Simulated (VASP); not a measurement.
**MnSb: magnetic orders**

Is MnSb a ferromagnet or an antiferromagnet at this level? The start is a cell from a database of measured crystal structures.

Main program and level: VASP 6.6.1; LDA, DFT+U (Mn d 2 eV), spin-polarised from a ferromagnetic start; plane waves and PAW (Sb, Mn), in the first sound run; inputs show where later runs differ.

Most raw output is cut from this account.

The database entry behind the starting cell differs from later determinations by our own check (a about 0.5 % long), so it need not match the best structure at ambient conditions.

**1. The structure**

Symmetry: P6_3/mmc, No. 194, hexagonal system. The conventional cell has a = 4.150 Å, b = 4.150 Å, c = 5.780 Å, α = 90.00°, β = 90.00°, γ = 120.00°. Sb has 6 Mn at 2.80 Å nearest. Nearest to Mn lie 6 Sb at 2.80 Å and 2 Mn at 2.89 Å. Farther neighbours are not listed.

Structure file:

```cif
data_structure
_symmetry_space_group_name_H-M 'P 1'
_symmetry_Int_Tables_number 1
_cell_length_a 4.1500
_cell_length_b 4.1500
_cell_length_c 5.7800
_cell_angle_alpha 90.000
_cell_angle_beta 90.000
_cell_angle_gamma 120.000
_cell_volume 86.21
loop_
_atom_site_label
_atom_site_type_symbol
_atom_site_fract_x
_atom_site_fract_y
_atom_site_fract_z
_atom_site_occupancy
Sb1 Sb 0.66667 0.33333 0.75000 1
Sb2 Sb 0.33333 0.66667 0.25000 1
Mn3 Mn 0.00000 0.00000 0.50000 1
Mn4 Mn 0.00000 0.00000 0.00000 1
```

**2. Relax in the ferromagnetic state**

All later runs share one geometry, relaxed here from a start with parallel moments.

Contents of INCAR:

```
SYSTEM = MnSb
PREC = Accurate
ENCUT = 350
EDIFF = 1E-05
NELM = 120
ISMEAR = 0
SIGMA = 0.05
LREAL = .FALSE.
ALGO = Normal
GGA = CA
NBANDS = 25
ISPIN = 2
MAGMOM = 0 0 4 4
LDAU = .TRUE.
LDAUTYPE = 2
LDAUL = -1 2
LDAUU = 0 2
LDAUJ = 0 0
LDAUPRINT = 1
LASPH = .TRUE.
LMAXMIX = 4
LORBIT = 11
LWAVE = .FALSE.
LCHARG = .FALSE.
IBRION = 2
NSW = 30
ISIF = 3
EDIFFG = -0.02
POTIM = 0.4
```

Contents of POSCAR:

```
MnSb
1.0
    4.1500000000      0.0000000000      0.0000000000
   -2.0750000000      3.5940054257      0.0000000000
    0.0000000000      0.0000000000      5.7800000000
Sb Mn
2 2
Direct
    0.6666666667      0.3333333333      0.7500000000
    0.3333333333      0.6666666667      0.2500000000
    0.0000000000      0.0000000000      0.5000000000
    0.0000000000      0.0000000000      0.0000000000
```

Contents of KPOINTS:

```
Automatic mesh
0
Gamma
5 5 3
0 0 0
```

Potentials, in the order of the species: Sb and Mn (LDA family, release 64).

Started as:

```bash
$ mpirun -np 1 vasp_std
```

The job ended after 63 s (1 MPI rank of Intel Xeon Platinum 8488C (Sapphire Rapids), shared host; peak memory 0.17 GiB).

The magnetic state follows from one typed start and may not be the lowest. The k-mesh is coarse for a metal. A U on the itinerant d states of such a compound is hard to justify; it moves the bands at the Fermi level and favours large moments. The data set Mn keeps the semicore shell frozen, which is cheaper and a little less accurate. The run keeps the 24 symmetry operations of its start, so it cannot find a distortion of lower symmetry.

Step by step:

```tsv
step	energy less that of the first step (eV)	largest force (eV/Å)	pressure (GPa)	volume (Å³)
1	0.0000	0.0000	-5.47	86.21
2	-0.1198	0.0000	0.48	79.07
3	-0.1203	0.0000	-0.17	79.55
4	-0.1203	0.0000	0.04	79.42
```

```tsv
conventional cell, symmetrised	before	after	change
a (Å)	4.150	4.035	-2.8 %
b (Å)	4.150	4.035	-2.8 %
c (Å)	5.780	5.634	-2.5 %
volume (Å³/atom)	21.55	19.86	-7.9 %
```

The relaxed structure:

```cif
data_structure
_symmetry_space_group_name_H-M 'P 1'
_symmetry_Int_Tables_number 1
_cell_length_a 4.0346
_cell_length_b 4.0346
_cell_length_c 5.6339
_cell_angle_alpha 90.000
_cell_angle_beta 90.000
_cell_angle_gamma 120.000
_cell_volume 79.42
loop_
_atom_site_label
_atom_site_type_symbol
_atom_site_fract_x
_atom_site_fract_y
_atom_site_fract_z
_atom_site_occupancy
Sb1 Sb 0.66667 0.33333 0.75000 1
Sb2 Sb 0.33333 0.66667 0.25000 1
Mn3 Mn 0.00000 0.00000 0.50000 1
Mn4 Mn 0.00000 0.00000 0.00000 1
```

This step gave:

```yaml
electronic_cycles: 32
electrons: 24
free_energy_toten: -26.30 eV
energy_at_zero_smearing: -26.30 eV
fermi_energy: 7.627 eV
moment_of_the_cell_from_the_last_line_of_the_log: 7.093 μB
metallic: yes
```

Spin moment in the PAW sphere by atom:

```tsv
atom	spin moment in the PAW sphere (μB)
Sb1	-0.12
Sb2	-0.12
Mn3	3.59
Mn4	3.59
```

The run ended after 4 ionic steps, 0.120 eV below its first step, once forces and stress met EDIFFG = -0.02.

**3. Magnetic order, start order fm, signs ++**

This step: LDA, DFT+U (Mn d 2 eV), spin-polarised, from parallel moments; plane waves and PAW (Sb, Mn) (VASP 6.6.1).

Each run starts from other signs of the moments at the same geometry and cutoff; gentle mixing helps it keep them. Any wave vector in a name is a fraction of the reciprocal vectors of the first cell as typed.

Contents of INCAR:

```
SYSTEM = MnSb
PREC = Accurate
ENCUT = 350
EDIFF = 1E-06
NELM = 150
ISMEAR = 0
SIGMA = 0.05
LREAL = .FALSE.
ALGO = Normal
GGA = CA
NBANDS = 21
ISPIN = 2
MAGMOM = 0 0 4 4
LDAU = .TRUE.
LDAUTYPE = 2
LDAUL = -1 2
LDAUU = 0 2
LDAUJ = 0 0
LDAUPRINT = 1
LASPH = .TRUE.
LMAXMIX = 4
LORBIT = 11
LWAVE = .FALSE.
LCHARG = .TRUE.
AMIX = 0.2
BMIX = 1E-04
AMIX_MAG = 0.8
BMIX_MAG = 1E-04
```

Contents of POSCAR:

```
MnSb
1.0
    4.0345557885      0.0000000000      0.0000000000
   -2.0172778942      3.4940278058      0.0000000000
    0.0000000000      0.0000000000      5.6339464125
Sb Mn
2 2
Direct
    0.6666666667      0.3333333333      0.7500000000
    0.3333333333      0.6666666667      0.2500000000
    0.0000000000      0.0000000000      0.5000000000
    0.0000000000      0.0000000000      0.0000000000
```

KPOINTS is that of step 2.

Started as:

```bash
$ mpirun -np 1 vasp_std
```

The job ended after 26 s (1 MPI rank; peak memory 0.16 GiB).

Numbers from this step:

```
electronic cycles       : 16
free energy (TOTEN)     : -26.29 eV
energy at zero smearing : -26.29 eV
Fermi energy            : 7.628 eV
```

Spin density in the ac plane at fractional y = 0.000, with atoms of Mn within 0.2 Å of it.

Ten even steps from '_' (0.0 e/Å³) to '@' (4.4 e/Å³), each cell a mean:
```
##++..__________________--**
--::____________________..::
____________________________
____________________________
____________________________
____________________________
____________________________
==::____________________..--
%%**::__________________--##
@@**::__________________--##
++==..__________________::==
....______________________..
____________________________
____________________________
____________________________
____________________________
....______________________..
**==..__________________::++
@@##::__________________--%%
```
Columns run along a (4.0 Å), rows up along c (5.6 Å). Atoms in or near the plane, at fractional coordinates: Mn at (0.00, 0.50), Mn at (0.00, 0.00).

Valence density in the ac plane at fractional y = 0.000, with atoms of Mn within 0.2 Å of it. It is the smooth field of the valence electrons, not physical close to the nuclei.

Values in e/Å³, 19 rows by 14 columns, each cell a mean:
```
4.7 3.3 1.1 0.4 0.2 0.2 0.1 0.1 0.2 0.2 0.2 0.5 1.8 3.8
2.3 1.6 0.6 0.3 0.2 0.2 0.2 0.2 0.2 0.2 0.2 0.3 0.9 1.8
0.6 0.4 0.3 0.2 0.2 0.2 0.2 0.2 0.2 0.2 0.2 0.2 0.3 0.5
0.3 0.3 0.2 0.2 0.2 0.2 0.2 0.2 0.2 0.2 0.2 0.2 0.2 0.3
0.2 0.2 0.2 0.2 0.2 0.2 0.2 0.3 0.2 0.2 0.2 0.2 0.2 0.2
0.3 0.3 0.2 0.2 0.2 0.2 0.2 0.2 0.2 0.2 0.2 0.2 0.2 0.3
0.8 0.6 0.3 0.2 0.2 0.2 0.2 0.2 0.2 0.2 0.2 0.3 0.4 0.6
2.5 1.8 0.6 0.3 0.2 0.2 0.2 0.2 0.2 0.2 0.2 0.3 1.0 2.0
5.2 3.6 1.2 0.4 0.2 0.2 0.1 0.1 0.1 0.2 0.2 0.5 2.0 4.2
5.7 4.0 1.3 0.4 0.2 0.2 0.1 0.1 0.1 0.2 0.2 0.5 2.2 4.6
3.5 2.4 0.8 0.3 0.2 0.2 0.2 0.2 0.2 0.2 0.2 0.4 1.4 2.8
1.2 0.8 0.4 0.3 0.2 0.2 0.2 0.2 0.2 0.2 0.2 0.3 0.5 1.0
0.4 0.3 0.2 0.2 0.2 0.2 0.2 0.2 0.2 0.2 0.2 0.2 0.3 0.3
0.2 0.2 0.2 0.2 0.2 0.2 0.2 0.2 0.2 0.2 0.2 0.2 0.2 0.2
0.2 0.2 0.2 0.2 0.2 0.2 0.2 0.2 0.2 0.2 0.2 0.2 0.2 0.2
0.4 0.4 0.3 0.2 0.2 0.2 0.2 0.2 0.2 0.2 0.2 0.2 0.3 0.4
1.4 1.0 0.4 0.3 0.2 0.2 0.2 0.2 0.2 0.2 0.2 0.3 0.6 1.1
4.0 2.8 0.9 0.4 0.2 0.2 0.2 0.2 0.2 0.2 0.2 0.4 1.6 3.2
5.9 4.1 1.4 0.4 0.2 0.2 0.1 0.1 0.1 0.2 0.2 0.6 2.3 4.7
```
Columns run along a (4.0 Å), rows up along c (5.6 Å). Atoms in or near the plane, at fractional coordinates: Mn at (0.00, 0.50), Mn at (0.00, 0.00).

The largest moment at the end is 3.59 μB, and the moments of the cell sum to 7.09 μB.

**4. Magnetic order, start order AFM 1, signs +-**

This step: LDA, DFT+U (Mn d 2 eV), spin-polarised, from moments of both signs; plane waves and PAW (Sb, Mn) (VASP 6.6.1).

Changes to INCAR since step 3:

```diff
@@ -12,3 +12,3 @@
 ISPIN = 2
-MAGMOM = 0 0 4 4
+MAGMOM = 0 0 4 -4
 LDAU = .TRUE.
```

POSCAR is that of step 3.

KPOINTS is that of step 3.

Started as:

```bash
$ mpirun -np 1 vasp_std
```

Run time: 29 s. Hardware: 1 MPI rank; peak memory 0.16 GiB.

This step gave:

- electronic cycles: 15
- free energy (TOTEN): -26.07 eV
- energy at zero smearing: -26.07 eV
- Fermi energy: 7.670 eV

Spin moment in the PAW sphere by atom:

```tsv
atom	spin moment in the PAW sphere (μB)
Sb1	0.00
Sb2	0.00
Mn3	3.54
Mn4	-3.54
```

Spin density in the ac plane at fractional y = 0.000, with atoms of Mn within 0.2 Å of it.

Values in e/Å³, 19 rows by 14 columns, each cell a mean:
```
-3.4 -2.4 -0.8 -0.2  0.0  0.0  0.0  0.0  0.0  0.0 -0.1 -0.3 -1.3 -2.7
-1.6 -1.1 -0.3 -0.1  0.0  0.0  0.0  0.0  0.0  0.0 -0.1 -0.1 -0.6 -1.3
-0.3 -0.2 -0.1  0.0  0.0  0.0  0.0  0.0  0.0  0.0  0.0 -0.1 -0.1 -0.3
-0.1 -0.1  0.0  0.0  0.0  0.0  0.0  0.0  0.0  0.0  0.0  0.0  0.0 -0.1
 0.0  0.0  0.0  0.0  0.0  0.0  0.0  0.0  0.0  0.0  0.0  0.0  0.0  0.0
 0.1  0.1  0.0  0.0  0.0  0.0  0.0  0.0  0.0  0.0  0.0  0.0  0.1  0.1
 0.5  0.3  0.1  0.1  0.0  0.0  0.0  0.0  0.0  0.0  0.0  0.1  0.2  0.4
 1.8  1.2  0.4  0.1  0.0  0.0  0.0  0.0  0.0  0.0  0.1  0.2  0.7  1.4
 3.8  2.6  0.9  0.2  0.0  0.0  0.0  0.0  0.0  0.0  0.1  0.3  1.5  3.0
 4.2  2.9  1.0  0.2  0.1  0.0  0.0  0.0  0.0  0.0  0.1  0.3  1.6  3.4
 2.5  1.7  0.5  0.2  0.0  0.0  0.0  0.0  0.0  0.0  0.1  0.2  0.9  2.0
 0.8  0.5  0.2  0.1  0.0  0.0  0.0  0.0  0.0  0.0  0.0  0.1  0.3  0.6
 0.2  0.1  0.1  0.0  0.0  0.0  0.0  0.0  0.0  0.0  0.0  0.0  0.1  0.1
 0.0  0.0  0.0  0.0  0.0  0.0  0.0  0.0  0.0  0.0  0.0  0.0  0.0  0.0
 0.0  0.0  0.0  0.0  0.0  0.0  0.0  0.0  0.0  0.0  0.0  0.0  0.0  0.0
-0.2 -0.2 -0.1  0.0  0.0  0.0  0.0  0.0  0.0  0.0  0.0  0.0 -0.1 -0.2
-0.9 -0.6 -0.2 -0.1  0.0  0.0  0.0  0.0  0.0  0.0  0.0 -0.1 -0.3 -0.7
-2.9 -2.0 -0.6 -0.2  0.0  0.0  0.0  0.0  0.0  0.0 -0.1 -0.2 -1.1 -2.3
-4.3 -3.0 -1.0 -0.3 -0.1  0.0  0.0  0.0  0.0  0.0 -0.1 -0.4 -1.7 -3.5
```
Columns run along a (4.0 Å), rows up along c (5.6 Å). Atoms in or near the plane, at fractional coordinates: Mn at (0.00, 0.50), Mn at (0.00, 0.00).

Valence density in the ac plane at fractional y = 0.000, with atoms of Mn within 0.2 Å of it. It is the smooth field of the valence electrons, not physical close to the nuclei.

Values in e/Å³, 19 rows by 14 columns, each cell a mean:
```
4.7 3.3 1.1 0.4 0.2 0.2 0.1 0.1 0.2 0.2 0.2 0.5 1.9 3.8
2.1 1.5 0.6 0.3 0.2 0.2 0.2 0.2 0.2 0.2 0.2 0.3 0.9 1.8
0.5 0.4 0.3 0.2 0.2 0.2 0.2 0.2 0.2 0.2 0.2 0.2 0.3 0.4
0.3 0.2 0.2 0.2 0.2 0.2 0.2 0.2 0.2 0.2 0.2 0.2 0.2 0.2
0.2 0.2 0.2 0.2 0.2 0.2 0.3 0.3 0.2 0.2 0.2 0.2 0.2 0.2
0.3 0.2 0.2 0.2 0.2 0.2 0.2 0.2 0.2 0.2 0.2 0.2 0.2 0.3
0.7 0.5 0.3 0.2 0.2 0.2 0.2 0.2 0.2 0.2 0.2 0.3 0.4 0.6
2.4 1.7 0.7 0.3 0.2 0.2 0.2 0.2 0.2 0.2 0.2 0.4 1.0 2.0
5.2 3.6 1.2 0.4 0.2 0.2 0.1 0.1 0.1 0.2 0.2 0.5 2.1 4.2
5.7 4.0 1.3 0.4 0.2 0.2 0.1 0.1 0.1 0.2 0.2 0.5 2.2 4.6
3.4 2.4 0.9 0.3 0.2 0.2 0.2 0.2 0.2 0.2 0.2 0.4 1.4 2.8
1.1 0.8 0.4 0.3 0.2 0.2 0.2 0.2 0.2 0.2 0.2 0.3 0.5 0.9
0.3 0.3 0.2 0.2 0.2 0.2 0.2 0.2 0.2 0.2 0.2 0.2 0.3 0.3
0.2 0.2 0.2 0.2 0.2 0.2 0.2 0.3 0.2 0.2 0.2 0.2 0.2 0.2
0.2 0.2 0.2 0.2 0.2 0.2 0.2 0.3 0.2 0.2 0.2 0.2 0.2 0.2
0.4 0.3 0.3 0.2 0.2 0.2 0.2 0.2 0.2 0.2 0.2 0.2 0.3 0.4
1.2 0.9 0.4 0.3 0.2 0.2 0.2 0.2 0.2 0.2 0.2 0.3 0.6 1.0
4.0 2.8 1.0 0.4 0.2 0.2 0.2 0.2 0.2 0.2 0.2 0.4 1.6 3.2
5.9 4.1 1.4 0.4 0.2 0.2 0.1 0.1 0.1 0.2 0.2 0.5 2.3 4.7
```
Columns run along a (4.0 Å), rows up along c (5.6 Å). Atoms in or near the plane, at fractional coordinates: Mn at (0.00, 0.50), Mn at (0.00, 0.00).

The largest moment at the end is 3.54 μB, and the moments of the cell sum to 0.00 μB.

**5. No spin polarisation**

This step: LDA, DFT+U (Mn d 2 eV), no spin polarisation; plane waves and PAW (Sb, Mn) (VASP 6.6.1).

A run without spin shows what magnetism as such gains.

Changes to INCAR since step 4:

```diff
@@ -10,5 +10,3 @@
 GGA = CA
-NBANDS = 21
-ISPIN = 2
-MAGMOM = 0 0 4 -4
+NBANDS = 18
 LDAU = .TRUE.
@@ -23,3 +21,3 @@
 LWAVE = .FALSE.
-LCHARG = .TRUE.
+LCHARG = .FALSE.
 AMIX = 0.2
```

POSCAR is that of step 4.

KPOINTS is that of step 4.

Started as:

```bash
$ mpirun -np 1 vasp_std
```

Elapsed: 12 s, on 1 MPI rank; peak memory 0.15 GiB.

This run has no spin polarisation, although Mn can carry a moment. A U on the itinerant d states of such a compound is hard to justify; it moves the bands at the Fermi level.

This step gave:

| Item | Value |
| --- | --- |
| electronic cycles | 17 |
| free energy (TOTEN) | -23.33 eV |
| energy at zero smearing | -23.33 eV |
| Fermi energy | 6.975 eV |

Energy at zero smearing: -23.32566 eV.

**6. Summary**

This step: collinear magnetic orders, LDA, DFT+U (Mn d 2 eV); plane waves and PAW (VASP 6.6.1).

No new run; the numbers come from the runs before.

This step gave:

```
mean moment in the lowest run : 3.592 μB
nearest-neighbour exchange    : 55.15 meV
```

Orders, by row:

```tsv
order	signs	energy above the lowest (meV/magnetic atom)	total moment (μB)	mean moment on carriers (μB)	gap on the mesh (eV)	signs at the end, of the atoms given a moment
fm	++	0	7.093	3.592	0	++
afm 1	+-	110.3	0	3.537	0	+-
nm		1482	0	0	0	-
```

E = E0 - sum over pairs, each once, of J e_i.e_j with unit vectors; J > 0 favours parallel moments; fitted to the orders that kept their signs. Exchange, by row:

```tsv
pair	distance in the start cell (Å)	J (meV)
Mn-Mn	2.89	55.15
```

**7. Magnetic order, other settings: BMIX = 0.5 and k = [4, 4, 2]**

This step: LDA, DFT+U (Mn d 2 eV), spin-polarised, from parallel moments; plane waves and PAW (Sb, Mn) (VASP 6.6.1).

The run is repeated with some settings moved, to see what they change.

Contents of INCAR:

```
SYSTEM = MnSb
PREC = Accurate
ENCUT = 350
EDIFF = 1E-05
NELM = 120
ISMEAR = 0
SIGMA = 0.05
LREAL = .FALSE.
ALGO = Fast
GGA = CA
NBANDS = 25
ISPIN = 2
MAGMOM = 0 0 4 4
LDAU = .TRUE.
LDAUTYPE = 2
LDAUL = -1 2
LDAUU = 0 2
LDAUJ = 0 0
LDAUPRINT = 1
LASPH = .TRUE.
LMAXMIX = 4
LORBIT = 11
LWAVE = .FALSE.
LCHARG = .FALSE.
BMIX = 0.5
NELMDL = -8
```

POSCAR is that of step 5.

Contents of KPOINTS:

```
Automatic mesh
0
Gamma
4 4 2
0 0 0
```

Started as:

```bash
$ mpirun -np 1 vasp_std
```

It took 25 s on 1 MPI rank; peak memory 0.16 GiB.

The mesh holds 8 irreducible points against 10. BMIX and NELMDL act on the way to self-consistency or on speed; a fully converged result doesn't depend on them, though slow mixing can meet EDIFF with the stress still off.

This step gave:

```
electronic cycles                                 : 18
free energy (TOTEN)                               : -26.09 eV
energy at zero smearing                           : -26.09 eV
Fermi energy                                      : 8.024 eV
moment of the cell, from the last line of the log : 6.667 μB
```

Spin moment in the PAW sphere by atom:

```tsv
atom	spin moment in the PAW sphere (μB)
Sb1	-0.15
Sb2	-0.15
Mn3	3.44
Mn4	3.44
```

Settings moved on purpose: BMIX = 0.5 and NELMDL = -8.

Against the run that it repeats, EDIFF, NBANDS, ALGO and AMIX also differ.

Side by side:

```tsv
quantity	this run	the run it repeats	difference
energy at zero smearing (eV)	-26.086	-26.291	0.204
free energy (TOTEN) (eV)	-26.091	-26.292	0.201
Fermi energy (eV)	8.0242	7.628	0.396
moment of the cell, from the last line of the log (μB)	6.6671	7.0931	-0.426
electronic cycles	18	16	2
```

The two runs differ clearly in the moment of the cell, from the last line of the log: 6.67 μB against 7.09 μB.

The total energy moves by 51.0 meV an atom.

**8. Summary of results**

| Property | Result |
| --- | --- |
| mean moment in the lowest run | 3.59 μB |
| nearest-neighbour exchange | 55.2 meV |

In words: The lowest run started as fm and holds 3.59 μB on average over the atoms that were given a moment; the next state, from afm 1, lies 110.3 meV a magnetic atom higher. It ends with the signs ++ and a net moment of 7.09 μB a cell: all moments parallel. The fit has as many unknowns as energies, so it is exact by construction and farther shells are lumped into these constants. On this k mesh the moments and energy differences of a metal are not converged, and no denser mesh was tried, so the order found is tentative. Only these collinear orders were tried, and their comparison leaves spin-orbit coupling out.

[Lines on the potential files, build, host, timing and source positions are cut from VASP's logs without a mark.]

[Logs are printed without paths, hosts, clocks, repeated set-up lines and the standing remarks that a program may print on its own settings, such as how far it seeks lower states.]

[Hosts, paths, dates, database ids (printed as entryN), source tags and the programs' standing remarks are cut or masked in the printed files.]

[Runs that stopped without an error message from VASP are left out.]

[In band tables of VASP the shares of atoms and orbitals are scaled to a sum of 1 inside the atoms' spheres.]
